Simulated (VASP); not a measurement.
# ZrGeSe (P4/nmm) in VASP: single point with PBEsol

Aim: the single point of ZrGeSe with PBEsol.

Everything below comes from runs of VASP 6.6.1. Logs are shortened: lines on timing, memory, paths and dates and some standing lists are left out, and cuts for length are marked.

## 1. The cell of the first run

Symmetry: P4/nmm, No. 129, tetragonal system. Conventional cell: a = 3.681 Å, b = 3.681 Å, c = 8.267 Å, α = 90.00°, β = 90.00°, γ = 90.00°. Zr (site symmetry 4mm) has 5 Se at 2.78 to 2.95 Å and 4 Ge at 2.85 Å and 4 Zr at 3.68 Å within 3.7 Å. Within 3.4 Å of Ge (site symmetry -4m2) lie 4 Ge at 2.60 Å and 4 Zr at 2.85 Å. Within 3.7 Å of Se (site symmetry 4mm) lie 5 Zr at 2.78 to 2.95 Å and 8 Se at 3.27 to 3.68 Å and 4 Ge at 3.64 Å.

## 2. Single point, PBEsol

File POSCAR:

```
ZrGeSe
1.0
    3.6808133256      0.0000000000      0.0000000000
    0.0000000000      3.6808133256      0.0000000000
    0.0000000000      0.0000000000      8.2670713691
Zr Ge Se
2 2 2
Direct
    0.0000000000      0.5000000000      0.2630581084
    0.5000000000      0.0000000000      0.7369418916
    0.0000000000      0.0000000000      0.0000000000
    0.5000000000      0.5000000000      0.0000000000
    0.0000000000      0.5000000000      0.6199762766
    0.5000000000      0.0000000000      0.3800237234
```

File INCAR.step1:

```
SYSTEM = ZrGeSe
PREC = Accurate
ENCUT = 520
EDIFF = 1E-7
ISMEAR = 0
SIGMA = 0.1
LREAL = .False.
LASPH = .True.
NELM = 100
ALGO = Normal
ISIF = 2
LWAVE = .False.
LCHARG = .True.
LMAXMIX = 4
GGA = PS
NBANDS = 41
```

File KPOINTS.step1:

```
regular mesh
0
Gamma
  10 10 6
  0 0 0
```

File INCAR.step2:

```
SYSTEM = ZrGeSe
PREC = Accurate
ENCUT = 520
EDIFF = 1E-7
ISMEAR = -5
SIGMA = 0.1
LREAL = .False.
LASPH = .True.
NELM = 100
ALGO = Normal
ISIF = 2
LWAVE = .False.
LCHARG = .False.
LMAXMIX = 4
GGA = PS
LORBIT = 11
NEDOS = 1001
ICHARG = 11
```

File KPOINTS.step2:

```
regular mesh
0
Gamma
  15 15 9
  0 0 0
```

Potentials or basis: VASP PAW PBE potentials, release 64 (Zr_sv, Ge_d, Se).

Started as:

```bash
$ cat potpaw_PBE.64/Zr_sv/POTCAR potpaw_PBE.64/Ge_d/POTCAR potpaw_PBE.64/Se/POTCAR > POTCAR
$ cp INCAR.step1 INCAR
$ cp KPOINTS.step1 KPOINTS
$ mpirun -np 1 vasp_std > vasp.out
$ cp INCAR.step2 INCAR
$ cp KPOINTS.step2 KPOINTS
$ mpirun -np 1 vasp_std > vasp.out
```

OUTCAR:

```text
SYSTEM = ZrGeSe
   PREC = Accurate
   ENCUT = 520
   EDIFF = 1E-7
   ISMEAR = -5
   LREAL = .False.
   LASPH = .True.
   NELM = 100
   ISIF = 2
   GGA = PS
   LORBIT = 11
   ICHARG = 11

 ion  position               nearest neighbor table
   1  0.000  0.500  0.263-   6 2.78   6 2.78   6 2.78   6 2.78   4 2.85   4 2.85   3 2.85   3 2.85
                             5 2.95
   2  0.500  0.000  0.737-   5 2.78   5 2.78   5 2.78   5 2.78   4 2.85   3 2.85   3 2.85   4 2.85
                             6 2.95
   3  0.000  0.000  0.000-   4 2.60   4 2.60   4 2.60   4 2.60   2 2.85   2 2.85   1 2.85   1 2.85

   4  0.500  0.500  0.000-   3 2.60   3 2.60   3 2.60   3 2.60   2 2.85   1 2.85   1 2.85   2 2.85

   5  0.000  0.500  0.620-   2 2.78   2 2.78   2 2.78   2 2.78   1 2.95
   6  0.500  0.000  0.380-   1 2.78   1 2.78   1 2.78   1 2.78   2 2.95

  LATTYP: Found a simple tetragonal cell.
 ALAT       =     3.6808133256
 C/A-ratio  =     2.2459903934

  Lattice vectors:

 A1 = (   3.6808133256,   0.0000000000,   0.0000000000)
 A2 = (   0.0000000000,   3.6808133256,   0.0000000000)
 A3 = (   0.0000000000,   0.0000000000,   8.2670713691)

Analysis of symmetry for initial positions (statically):
=====================================================================
 Subroutine PRICEL returns:
 Original cell was already a primitive cell.

 Routine SETGRP: Setting up the symmetry group for a
 simple tetragonal supercell.

 Subroutine GETGRP returns: Found 16 space group operations
 (whereof  8 operations were pure point group operations)
 out of a pool of 16 trial point group operations.

The static configuration has the point symmetry D_2d.
 The point group associated with its full space group is D_4h.

Analysis of symmetry for dynamics (positions and initial velocities):
=====================================================================
 Subroutine PRICEL returns:
 Original cell was already a primitive cell.

 Routine SETGRP: Setting up the symmetry group for a
 simple tetragonal supercell.

 Subroutine GETGRP returns: Found 16 space group operations
 (whereof  8 operations were pure point group operations)
 out of a pool of 16 trial point group operations.

The dynamic configuration has the point symmetry D_2d.
 The point group associated with its full space group is D_4h.

 Subroutine INISYM returns: Found 16 space group operations
 (whereof  8 operations are pure point group operations),
 and found     1 'primitive' translations

----------------------------------------------------------------------------------------

                                     Primitive cell

  volume of cell :     112.0055

  direct lattice vectors                    reciprocal lattice vectors
     3.680813326  0.000000000  0.000000000     0.271679086  0.000000000  0.000000000
     0.000000000  3.680813326  0.000000000     0.000000000  0.271679086  0.000000000
     0.000000000  0.000000000  8.267071369     0.000000000  0.000000000  0.120961820

  length of vectors
     3.680813326  3.680813326  8.267071369     0.271679086  0.271679086  0.120961820

  position of ions in fractional coordinates (direct lattice)
     0.000000000  0.500000000  0.263058108
     0.500000000  0.000000000  0.736941892
     0.000000000  0.000000000  0.000000000
     0.500000000  0.500000000  0.000000000
     0.000000000  0.500000000  0.619976277
     0.500000000  0.000000000  0.380023723

  ion indices of the primitive-cell ions
   primitive index   ion index
                 1           1
                 2           2
                 3           3
                 4           4
                 5           5
                 6           6

----------------------------------------------------------------------------------------

 KPOINTS: regular mesh

Automatic generation of k-mesh.
 Grid dimensions read from file:
 generate k-points for:   15   15    9

 Generating k-lattice:

  Cartesian coordinates                     Fractional coordinates (reciprocal lattice)
     0.018111939  0.000000000  0.000000000     0.066666667  0.000000000  0.000000000
     0.000000000  0.018111939  0.000000000     0.000000000  0.066666667  0.000000000
     0.000000000  0.000000000  0.013440202     0.000000000  0.000000000  0.111111111

  Length of vectors
     0.018111939  0.018111939  0.013440202

  Shift w.r.t. Gamma in fractional coordinates (k-lattice)
     0.000000000  0.000000000  0.000000000

 TETIRR: Found   3013 inequivalent tetrahedra from    12150

 Subroutine IBZKPT returns following result:
 ===========================================

 Found    180 irreducible k-points:

 Following reciprocal coordinates:
            Coordinates               Weight
  0.000000  0.000000  0.000000      1.000000
  0.066667  0.000000  0.000000      4.000000
  0.133333  0.000000  0.000000      4.000000
  0.200000  0.000000  0.000000      4.000000
  0.266667  0.000000  0.000000      4.000000
  0.333333  0.000000  0.000000      4.000000
[... 16 lines left out ...]
  0.266667  0.200000  0.000000      8.000000
  0.333333  0.200000  0.000000      8.000000
 [... further k-points ...]
   k-points           NKPTS =    180   k-points in BZ     NKDIM =    180   number of bands    NBANDS=     38
   number of dos      NEDOS =   1001   number of ions     NIONS =      6
   total plane-waves  NPLWV =  50176
   dimension x,y,z NGX =    28 NGY =   28 NGZ =   64
   dimension x,y,z NGXF=    56 NGYF=   56 NGZF=  128
   ions per type =               2   2   2
   NGX,Y,Z   is equivalent  to a cutoff of  12.65, 12.65, 12.87 a.u.
   NGXF,Y,Z  is equivalent  to a cutoff of  25.29, 25.29, 25.74 a.u.
 SYSTEM =  ZrGeSe
   PREC   = accura    normal or accurate (medium, high low for compatibility)
   ISTART =      0    job   : 0-new  1-cont  2-samecut
   ICHARG =     11    charge: 1-file 2-atom 10-const
   ISPIN  =      1    spin polarized calculation?
   LNONCOLLINEAR =      F non collinear calculations
   LSORBIT =      F    spin-orbit coupling
   LASPH  =      T    aspherical Exc in radial PAW
   ENCUT  =  520.0 eV  38.22 Ry    6.18 a.u.   6.84  6.84 15.37*2*pi/ulx,y,z
   NELM   =    100;   NELMIN=  2; NELMDL=  0     # of ELM steps
   EDIFF  = 0.1E-06   stopping-criterion for ELM
   LREAL  =      F    real-space projection
   EDIFFG = 0.1E-05   stopping-criterion for IOM
   NSW    =      0    number of steps for IOM
   IBRION =     -1    ionic relax: 0-MD 1-quasi-New 2-CG
   NFREE  =      0    steps in history (QN), initial steepest desc. (CG)
   ISIF   =      2    stress and relaxation
   ISYM   =      2    0-nonsym 1-usesym 2-fastsym
   POTIM  = 0.5000    time-step for ionic-motion
   TEBEG  =    0.0;   TEEND  =   0.0 temperature during run
   PSTRESS=    0.0 pullay stress
   NELECT =      64.0000    total number of electrons
   NUPDOWN=      -1.0000    fix difference up-down
   EMIN   =  10.00;   EMAX   =-10.00  energy-range for DOS
   EFERMI =   0.00;   METHOD = LEGACY
   ISMEAR =    -5;   SIGMA  =   0.10  broadening in eV -4-tet -1-fermi 0-gaus
   EFERMI_NEDOS =   21; number of points for ismear=-14 and -15
   IALGO  =     38    algorithm
   IMIX   =      4    mixing-type and parameters
     AMIX     =   0.40;   BMIX     =  1.00
     AMIX_MAG =   1.60;   BMIX_MAG =  1.00
  volume/ion in A,a.u.               =      18.67       125.98
  Fermi-wavevector in a.u.,A,eV,Ry     =   1.358486  2.567166 25.109325  1.845483
  Thomas-Fermi vector in A             =   2.485315
   LORBIT       =     11    0 simple, 1 ext, 2 COOP (PROOUT), +10 PAW based schemes
   GGA     = PS    functional components
   LHFCALC =     F    Hartree Fock is set to
   AEXX    =    0.0000 exact exchange contribution
   IVDW    =     0    specifies the selected vdW correction
   LEPSILON=     F    determine dielectric tensor
   LRPA    =     F    only Hartree local field effects (RPA)
 non-spin polarized calculation
 Fermi weights with tetrahedron method with Bloechl corrections
  energy-cutoff  :      520.00
  volume of cell :      112.01
 maximum number of plane-waves:      3047
 NGX is ok and might be reduce to    28

 number of electron      64.0000037 magnetization

 Free energy of the ion-electron system (eV)
  ---------------------------------------------------
  ext. energy  EPLUGINS =         0.00000000
  ---------------------------------------------------
  free energy    TOTEN  =       -42.55797740 eV

  energy without entropy =      -42.55797740  energy(sigma->0) =      -42.55797740

 E-fermi :   8.6808     XC(G=0): -11.5459

 val. band max:        8.7737234297   @ k =   0.2667   0.1333   0.0000
 cond. band min:       8.6196682839   @ k =   0.0667   0.0000   0.0000
 fundamental gap:     -0.1540551457
 Fermi energy:         8.6807806883

 k-point     1 :       0.0000    0.0000    0.0000
  band No.  band energies     occupation
      1     -40.8300      2.00000
      2     -40.8290      2.00000
      3     -18.9550      2.00000
      4     -18.9153      2.00000
      5     -18.8726      2.00000
      6     -18.8726      2.00000
[... 30 lines left out ...]
     37       9.9976      0.00000
     38       9.9976      0.00000

 k-point     2 :       0.0667    0.0000    0.0000
  band No.  band energies     occupation
      1     -40.8296      2.00000
      2     -40.8286      2.00000
      3     -18.9538      2.00000
      4     -18.9148      2.00000
      5     -18.8805      2.00000
      6     -18.8801      2.00000
[... 30 lines left out ...]
     37       9.9732      0.00000
     38      10.3555      0.00000

 k-point     3 :       0.1333    0.0000    0.0000
  band No.  band energies     occupation
      1     -40.8284      2.00000
      2     -40.8275      2.00000
      3     -18.9507      2.00000
      4     -18.9137      2.00000
      5     -18.9024      2.00000
      6     -18.9016      2.00000
[... 30 lines left out ...]
     37      10.0484      0.00000
     38      10.8455      0.00000

 k-point     4 :       0.2000    0.0000    0.0000
  band No.  band energies     occupation
      1     -40.8267      2.00000
      2     -40.8259      2.00000
      3     -18.9499      2.00000
      4     -18.9352      2.00000
      5     -18.9291      2.00000
      6     -18.9117      2.00000
[... 30 lines left out ...]
     37      10.1944      0.00000
     38      11.2865      0.00000
[... 703 lines left out ...]
      4     -18.9290      2.00000
      5     -18.9230      2.00000
      6     -18.9223      2.00000
[... 30 lines left out ...]
     37      10.6670      0.00000
     38      11.0823      0.00000

 k-point    23 :       0.2667    0.2000    0.0000
  band No.  band energies     occupation
      1     -40.8215      2.00000
      2     -40.8209      2.00000
      3     -18.9659      2.00000
      4     -18.9617      2.00000
      5     -18.9273      2.00000
      6     -18.9203      2.00000
[... 30 lines left out ...]
     37      10.8292      0.00000
     38      11.3148      0.00000

 k-point    24 :       0.3333    0.2000    0.0000
  band No.  band energies     occupation
      1     -40.8196      2.00000
      2     -40.8192      2.00000
      3     -18.9975      2.00000
      4     -18.9954      2.00000
      5     -18.9221      2.00000
      6     -18.9153      2.00000
[... 30 lines left out ...]
     37      10.9563      0.00000
     38      11.1888      0.00000

 [... further k-points ...]

------------------------ aborting loop because EDIFF is reached ----------------------------------------

  FORCE on cell =-STRESS in cart. coord.  units (eV):
  Direction    XX          YY          ZZ          XY          YZ          ZX
  --------------------------------------------------------------------------------------
  -------------------------------------------------------------------------------------
  Total        0.2747399      0.2747399      0.1452013      0.0000000      0.0000000      0.0000000
  in kB        3.9300042      3.9300042      2.0770261      0.0000000      0.0000000      0.0000000
  external PRESSURE =       3.3123449 kB  Pullay stress =       0.0000000 kB

 VOLUME and BASIS-vectors are now :
 -----------------------------------------------------------------------------
  energy-cutoff  :      520.00
  volume of cell :      112.01
      direct lattice vectors                 reciprocal lattice vectors
     3.680813326  0.000000000  0.000000000     0.271679086  0.000000000  0.000000000
     0.000000000  3.680813326  0.000000000     0.000000000  0.271679086  0.000000000
     0.000000000  0.000000000  8.267071369     0.000000000  0.000000000  0.120961820

 POSITION                                       TOTAL-FORCE (eV/Angst)
 -----------------------------------------------------------------------------------
      0.00000      1.84041      2.17472         0.000000      0.000000     -0.035743
      1.84041      0.00000      6.09235         0.000000     -0.000000      0.035743
      0.00000      0.00000      0.00000         0.000000      0.000000     -0.000000
      1.84041      1.84041      0.00000         0.000000     -0.000000     -0.000000
      0.00000      1.84041      5.12539         0.000000     -0.000000      0.005672
      1.84041      0.00000      3.14168        -0.000000     -0.000000     -0.005672
 -----------------------------------------------------------------------------------
    total drift:                                0.000000      0.000000      0.000000

  FREE ENERGIE OF THE ION-ELECTRON SYSTEM (eV)
  ---------------------------------------------------
  free  energy   TOTEN  =       -42.5579774013 eV

  energy  without entropy=      -42.5579774013  energy(sigma->0) =      -42.55797740

 total charge

# of ion       s       p       d       tot
------------------------------------------
    1        2.147   5.978   1.640   9.766
    2        2.147   5.978   1.640   9.766
    3        1.130   1.288  10.046  12.464
    4        1.130   1.288  10.046  12.464
    5        1.448   2.414   0.045   3.907
    6        1.448   2.414   0.045   3.907
--------------------------------------------------
tot          9.448  19.362  23.463  52.273
```

It took 22 min on 1 thread of Oxide Virtual Turin-like, shared host; peak memory 0.7 GiB.

What came out:

```yaml
Valence_electrons_inside_the_program's_atomic_spheres: Zr 9.77; Ge 12.46; Se 3.91
```

Caveat: the PAW data sets were made with another functional, which shifts forces and pressure a little; tetrahedron occupations give inexact forces and stress in metals.
